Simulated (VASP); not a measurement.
# MgRh (Cmmm) in VASP: notebook

Runs on MgRh. Level: PBEsol. Tasks: single point.

All numbers are computed with VASP 6.6.1; they aren't measurements. Logs are shortened: lines on timing, memory, paths and dates and some standing lists are left out, and cuts for length are marked.

### 1 The cell of the first run

The structure is orthorhombic, space group Cmmm (No. 65). The conventional cell has a = 4.350 Å, b = 4.416 Å, c = 3.099 Å, α = 90.00°, β = 90.00°, γ = 90.00°. Within 3.5 Å of Mg (site symmetry mmm) lie 8 Rh at 2.67 to 2.70 Å and 6 Mg at 3.10 Å. Within 3.5 Å of Rh (site symmetry mmm) lie 8 Mg at 2.67 to 2.70 Å and 6 Rh at 3.10 Å.

### 2 Single point, PBEsol (strain +0.0150 x Voigt [0, 0, 0, 0, 0, 1])

Contents of INCAR:

```
SYSTEM = MgRh
ALGO = Fast
EDIFF = 1E-7
ENCUT = 520
GGA = PS
ISIF = 2
ISMEAR = 0
LASPH = .TRUE.
LCHARG = .FALSE.
LREAL = .FALSE.
LWAVE = .FALSE.
NBANDS = 16
NELM = 100
PREC = Accurate
SIGMA = 0.15
```

Contents of KPOINTS:

```
k-points
0
G
  16 16 16
  0 0 0
```

Contents of POSCAR:

```
MgRh
1.0
    3.0992000000      0.0232440000      0.0000000000
    0.0232440000      3.0992000000      0.0000000000
    0.0000000000      0.0000000000      3.0992000000
Mg Rh
1 1
Direct
    0.0000000000      0.0000000000      0.0000000000
    0.5000000000      0.5000000000      0.5000000000
```

Potentials or basis: VASP PAW PBE potentials, release 64 (Mg, Rh_pv).

Started as:

```sh
$ cat potpaw_PBE.64/Mg/POTCAR potpaw_PBE.64/Rh_pv/POTCAR > POTCAR
$ mpirun -np 1 vasp_std > vasp.out
```

OUTCAR:

```text
SYSTEM = MgRh
   EDIFF = 1E-7
   ENCUT = 520
   GGA = PS
   ISIF = 2
   ISMEAR = 0
   LASPH = .TRUE.
   LREAL = .FALSE.
   NELM = 100
   PREC = Accurate

 ion  position               nearest neighbor table
   1  0.000  0.000  0.000-   2 2.67   2 2.67   2 2.67   2 2.67   2 2.70   2 2.70   2 2.70   2 2.70

   2  0.500  0.500  0.500-   1 2.67   1 2.67   1 2.67   1 2.67   1 2.70   1 2.70   1 2.70   1 2.70

  LATTYP: Found a base centered orthorhombic cell.
 ALAT       =     4.3500586925
 B/A-ratio  =     1.0151133501
 C/A-ratio  =     0.7124501574

  Lattice vectors:

 A1 = (  -0.0232440000,  -3.0992000000,   0.0000000000)
 A2 = (   3.0992000000,   0.0232440000,   0.0000000000)
 A3 = (   0.0000000000,   0.0000000000,   3.0992000000)

Analysis of symmetry for initial positions (statically):
=====================================================================
 Subroutine PRICEL returns:
 Original cell was already a primitive cell.

 Routine SETGRP: Setting up the symmetry group for a
 base centered orthorhombic supercell.

 Subroutine GETGRP returns: Found  8 space group operations
 (whereof  8 operations were pure point group operations)
 out of a pool of  8 trial point group operations.

The static configuration has the point symmetry D_2h.

Analysis of symmetry for dynamics (positions and initial velocities):
=====================================================================
 Subroutine PRICEL returns:
 Original cell was already a primitive cell.

 Routine SETGRP: Setting up the symmetry group for a
 base centered orthorhombic supercell.

 Subroutine GETGRP returns: Found  8 space group operations
 (whereof  8 operations were pure point group operations)
 out of a pool of  8 trial point group operations.

The dynamic configuration has the point symmetry D_2h.

 Subroutine INISYM returns: Found  8 space group operations
 (whereof  8 operations are pure point group operations),
 and found     1 'primitive' translations

----------------------------------------------------------------------------------------

                                     Primitive cell

  volume of cell :      29.7663

  direct lattice vectors                    reciprocal lattice vectors
     3.099200000  0.023244000  0.000000000     0.322682064 -0.002420115  0.000000000
     0.023244000  3.099200000  0.000000000    -0.002420115  0.322682064  0.000000000
     0.000000000  0.000000000  3.099200000     0.000000000  0.000000000  0.322663913

  length of vectors
     3.099287164  3.099287164  3.099200000     0.322691139  0.322691139  0.322663913

  position of ions in fractional coordinates (direct lattice)
     0.000000000  0.000000000  0.000000000
     0.500000000  0.500000000  0.500000000

  ion indices of the primitive-cell ions
   primitive index   ion index
                 1           1
                 2           2

----------------------------------------------------------------------------------------

 KPOINTS: k-points

Automatic generation of k-mesh.
 Grid dimensions read from file:
 generate k-points for:   16   16   16

 Generating k-lattice:

  Cartesian coordinates                     Fractional coordinates (reciprocal lattice)
     0.020167629 -0.000151257  0.000000000     0.062500000 -0.000000000  0.000000000
    -0.000151257  0.020167629  0.000000000    -0.000000000  0.062500000  0.000000000
     0.000000000  0.000000000  0.020166495     0.000000000  0.000000000  0.062500000

  Length of vectors
     0.020168196  0.020168196  0.020166495

  Shift w.r.t. Gamma in fractional coordinates (k-lattice)
     0.000000000  0.000000000  0.000000000

 Subroutine IBZKPT returns following result:
 ===========================================

 Found    657 irreducible k-points:

 Following reciprocal coordinates:
            Coordinates               Weight
  0.000000  0.000000  0.000000      1.000000
  0.062500 -0.000000  0.000000      4.000000
  0.125000 -0.000000  0.000000      4.000000
  0.187500  0.000000  0.000000      4.000000
  0.250000 -0.000000  0.000000      4.000000
  0.312500  0.000000  0.000000      4.000000
[... 16 lines left out ...]
 -0.125000  0.062500  0.000000      4.000000
 -0.062500  0.062500  0.000000      2.000000
 [... further k-points ...]
   k-points           NKPTS =    657   k-points in BZ     NKDIM =    657   number of bands    NBANDS=     16
   number of dos      NEDOS =    301   number of ions     NIONS =      2
   total plane-waves  NPLWV =  13824
   dimension x,y,z NGX =    24 NGY =   24 NGZ =   24
   dimension x,y,z NGXF=    48 NGYF=   48 NGZF=   48
   ions per type =               1   1
   NGX,Y,Z   is equivalent  to a cutoff of  12.87, 12.87, 12.87 a.u.
   NGXF,Y,Z  is equivalent  to a cutoff of  25.75, 25.75, 25.75 a.u.
 SYSTEM =  MgRh
   PREC   = accura    normal or accurate (medium, high low for compatibility)
   ISTART =      0    job   : 0-new  1-cont  2-samecut
   ICHARG =      2    charge: 1-file 2-atom 10-const
   ISPIN  =      1    spin polarized calculation?
   LNONCOLLINEAR =      F non collinear calculations
   LSORBIT =      F    spin-orbit coupling
   LASPH  =      T    aspherical Exc in radial PAW
   ENCUT  =  520.0 eV  38.22 Ry    6.18 a.u.   5.76  5.76  5.76*2*pi/ulx,y,z
   NELM   =    100;   NELMIN=  2; NELMDL= -5     # of ELM steps
   EDIFF  = 0.1E-06   stopping-criterion for ELM
   LREAL  =      F    real-space projection
   EDIFFG = 0.1E-05   stopping-criterion for IOM
   NSW    =      0    number of steps for IOM
   IBRION =     -1    ionic relax: 0-MD 1-quasi-New 2-CG
   NFREE  =      0    steps in history (QN), initial steepest desc. (CG)
   ISIF   =      2    stress and relaxation
   ISYM   =      2    0-nonsym 1-usesym 2-fastsym
   POTIM  = 0.5000    time-step for ionic-motion
   TEBEG  =    0.0;   TEEND  =   0.0 temperature during run
   PSTRESS=    0.0 pullay stress
   NELECT =      17.0000    total number of electrons
   NUPDOWN=      -1.0000    fix difference up-down
   EMIN   =  10.00;   EMAX   =-10.00  energy-range for DOS
   EFERMI =   0.00;   METHOD = LEGACY
   ISMEAR =     0;   SIGMA  =   0.15  broadening in eV -4-tet -1-fermi 0-gaus
   EFERMI_NEDOS =   21; number of points for ismear=-14 and -15
   IALGO  =     68    algorithm
   IMIX   =      4    mixing-type and parameters
     AMIX     =   0.40;   BMIX     =  1.00
     AMIX_MAG =   1.60;   BMIX_MAG =  1.00
  volume/ion in A,a.u.               =      14.88       100.44
  Fermi-wavevector in a.u.,A,eV,Ry     =   1.358260  2.566740 25.100995  1.844871
  Thomas-Fermi vector in A             =   2.485109
   LORBIT       =      0    0 simple, 1 ext, 2 COOP (PROOUT), +10 PAW based schemes
   GGA     = PS    functional components
   LHFCALC =     F    Hartree Fock is set to
   AEXX    =    0.0000 exact exchange contribution
   IVDW    =     0    specifies the selected vdW correction
   LEPSILON=     F    determine dielectric tensor
   LRPA    =     F    only Hartree local field effects (RPA)
 non-spin polarized calculation
 RMM-DIIS sequential band-by-band and
 Gauss-broadening in eV      SIGMA  =   0.15
  energy-cutoff  :      520.00
  volume of cell :       29.77
 maximum number of plane-waves:       832
   NGX = 11   NGY = 11   NGZ = 11

 number of electron      17.0000010 magnetization

 Free energy of the ion-electron system (eV)
  ---------------------------------------------------
  ext. energy  EPLUGINS =         0.00000000
  ---------------------------------------------------
  free energy    TOTEN  =       -10.63455145 eV

  energy without entropy =      -10.61888513  energy(sigma->0) =      -10.62671829

 E-fermi :   6.5985     XC(G=0): -11.8138

 val. band max:        6.5982147294   @ k =  -0.4375   0.0625   0.4375
 cond. band min:       6.6013995511   @ k =  -0.4375   0.3750   0.3125
 fundamental gap:      0.0031848217
 Fermi energy:         6.5984713374

 k-point     1 :       0.0000    0.0000    0.0000
  band No.  band energies     occupation
      1     -38.5155      2.00000
      2     -38.5115      2.00000
      3     -38.5073      2.00000
      4      -0.4060      2.00000
      5       3.6967      2.00000
      6       3.6982      2.00000
[... 8 lines left out ...]
     15      23.3700      0.00000
     16      26.7871      0.00000

 k-point     2 :       0.0625   -0.0000    0.0000
  band No.  band energies     occupation
      1     -38.5175      2.00000
      2     -38.5113      2.00000
      3     -38.5085      2.00000
      4      -0.3367      2.00000
      5       3.7145      2.00000
      6       3.7302      2.00000
[... 8 lines left out ...]
     15      23.5941      0.00000
     16      26.6196      0.00000

 k-point     3 :       0.1250   -0.0000    0.0000
  band No.  band energies     occupation
      1     -38.5261      2.00000
      2     -38.5105      2.00000
      3     -38.5093      2.00000
      4      -0.1315      2.00000
      5       3.7647      2.00000
      6       3.8216      2.00000
[... 8 lines left out ...]
     15      24.2822      0.00000
     16      26.1003      0.00000

 k-point     4 :       0.1875    0.0000    0.0000
  band No.  band energies     occupation
      1     -38.5406      2.00000
      2     -38.5093      2.00000
      3     -38.5087      2.00000
      4       0.2003      2.00000
      5       3.8415      2.00000
      6       3.9539      2.00000
[... 8 lines left out ...]
     15      25.2073      0.00000
     16      25.3140      0.00000
[... 324 lines left out ...]
 k-point    22 :      -0.1875    0.0625    0.0000
  band No.  band energies     occupation
      1     -38.5405      2.00000
      2     -38.5121      2.00000
      3     -38.5091      2.00000
      4       0.2737      2.00000
      5       3.8684      2.00000
      6       3.9759      2.00000
[... 8 lines left out ...]
     15      24.8362      0.00000
     16      25.3018      0.00000

 k-point    23 :      -0.1250    0.0625    0.0000
  band No.  band energies     occupation
      1     -38.5262      2.00000
      2     -38.5125      2.00000
      3     -38.5102      2.00000
      4      -0.0587      2.00000
      5       3.7919      2.00000
      6       3.8430      2.00000
[... 8 lines left out ...]
     15      24.4434      0.00000
     16      25.8731      0.00000

 k-point    24 :      -0.0625    0.0625    0.0000
  band No.  band energies     occupation
      1     -38.5188      2.00000
      2     -38.5110      2.00000
      3     -38.5105      2.00000
      4      -0.2653      2.00000
      5       3.7393      2.00000
      6       3.7542      2.00000
[... 8 lines left out ...]
     15      23.8144      0.00000
     16      26.5232      0.00000

 [... further k-points ...]
[... 5 lines left out ...]
  --------------------------------------------------------------------------------------
  -------------------------------------------------------------------------------------
  Total       -0.3265164     -0.3265164     -0.3231022     -0.2205553      0.0000000      0.0000000
  in kB      -17.5748326    -17.5748326    -17.3910641    -11.8714469      0.0000000      0.0000000
  external PRESSURE =     -17.5135764 kB  Pullay stress =       0.0000000 kB

 VOLUME and BASIS-vectors are now :
 -----------------------------------------------------------------------------
  energy-cutoff  :      520.00
  volume of cell :       29.77
      direct lattice vectors                 reciprocal lattice vectors
     3.099200000  0.023244000  0.000000000     0.322682064 -0.002420115  0.000000000
     0.023244000  3.099200000  0.000000000    -0.002420115  0.322682064  0.000000000
     0.000000000  0.000000000  3.099200000     0.000000000  0.000000000  0.322663913

 POSITION                                       TOTAL-FORCE (eV/Angst)
 -----------------------------------------------------------------------------------
      0.00000      0.00000      0.00000         0.000000      0.000000      0.000000
      1.56122      1.56122      1.54960        -0.000000      0.000000      0.000000
 -----------------------------------------------------------------------------------
    total drift:                                0.000000     -0.000000     -0.000000

  FREE ENERGIE OF THE ION-ELECTRON SYSTEM (eV)
  ---------------------------------------------------
  free  energy   TOTEN  =       -10.6345514508 eV

  energy  without entropy=      -10.6188851282  energy(sigma->0) =      -10.62671829
```

It took 6.1 min on 1 thread of Oxide Virtual Turin-like, shared host; peak memory 0.38 GiB.

What came out:

* Free energy: -10.6346 eV
* Pressure: -1.8 GPa
* Band gap on the k mesh: zero (an odd number of electrons rules out a gap without spin polarisation)

Levels at points of the mesh, in eV from the Fermi level:
```tsv
k point	band 5	band 6	band 7	band 8	band 9	band 10	band 11	band 12	band 13	band 14
(0.00, 0.00, 0.00)	-2.90	-2.90	-0.20	-0.18	-0.16	8.31	8.32	8.32	11.47	11.47
(0.50, 0.00, 0.00)	-2.59	-2.40	-1.23	-1.22	-0.04	1.71	9.25	11.73	11.73	15.12
(0.50, 0.50, 0.00)	-2.53	-1.07	-1.06	0.58	0.69	0.80	4.54	7.39	14.51	15.10
(0.00, 0.00, 0.50)	-2.59	-2.40	-1.25	-1.20	-0.04	1.70	9.25	11.72	11.75	15.08
(0.50, 0.00, 0.50)	-2.53	-1.07	-1.07	0.69	0.69	0.69	4.55	7.38	14.45	15.19
(0.50, 0.50, 0.50)	-3.10	-3.08	0.75	0.75	4.46	4.56	4.67	7.52	9.08	9.15
```

Caveat: the cell differs from its parent crystal (strain +0.0150 x Voigt [0, 0, 0, 0, 0, 1]); the PAW data sets were made with another functional, which shifts forces and pressure a little.

### 3 Single point, PBEsol (strain +0.0050 x Voigt [0, 0, 0, 0, 0, 1])

Contents of INCAR:

```
SYSTEM = MgRh
  ALGO = Fast
  EDIFF = 1E-6
  ENCUT = 520
  GGA = PS
  ISIF = 2
  ISMEAR = 0
  LASPH = .True.
  LCHARG = .True.
  LELF = .True.
  LREAL = .False.
  LVHAR = .True.
  LWAVE = .False.
  NBANDS = 16
  NELM = 100
  PREC = Accurate
  SIGMA = 0.15
```

Contents of KPOINTS:

```
k-points
0
Gamma
  16 16 16
  0 0 0
```

Contents of POSCAR:

```
MgRh
1.0
    3.0992000000      0.0077480000      0.0000000000
    0.0077480000      3.0992000000      0.0000000000
    0.0000000000      0.0000000000      3.0992000000
Mg Rh
1 1
Direct
    0.0000000000      0.0000000000      0.0000000000
    0.5000000000      0.5000000000      0.5000000000
```

Potentials or basis: VASP PAW PBE potentials, release 64 (Mg, Rh_pv).

Started as:

```sh
$ cat potpaw_PBE.64/Mg/POTCAR potpaw_PBE.64/Rh_pv/POTCAR > POTCAR
$ mpirun -np 1 vasp_std > vasp.out
```

It took 5.3 min on 1 thread of Oxide Virtual Turin-like, shared host; peak memory 0.38 GiB.

It converged, with:

```yaml
Free_energy: -10.6360 eV
Pressure: -1.8 GPa
Band_gap_on_the_k_mesh: zero (an odd number of electrons rules out a gap without spin polarisation)
```

Stress tensor (GPa, compression positive):
```
-1.83 -0.40  0.00
-0.40 -1.83  0.00
 0.00  0.00 -1.83
```

Levels at points of the mesh, in eV from the Fermi level:
```
           k point  band 6  band 7  band 8  band 9  band 10  band 11  band 12  band 13
(0.00, 0.00, 0.00)   -2.90   -0.19   -0.18   -0.17     8.31     8.32     8.32    11.47
(0.50, 0.00, 0.00)   -2.40   -1.22   -1.22   -0.04     1.70     9.25    11.73    11.73
(0.50, 0.50, 0.00)   -1.07   -1.07    0.65    0.69     0.73     4.55     7.38    14.51
(0.00, 0.00, 0.50)   -2.40   -1.23   -1.22   -0.04     1.70     9.25    11.72    11.74
(0.50, 0.00, 0.50)   -1.07   -1.07    0.69    0.69     0.69     4.55     7.38    14.50
(0.50, 0.50, 0.50)   -3.09    0.75    0.75    4.53     4.56     4.60     7.52     9.14
```

Caveat: the cell differs from its parent crystal (strain +0.0050 x Voigt [0, 0, 0, 0, 0, 1]); the PAW data sets were made with another functional, which shifts forces and pressure a little.
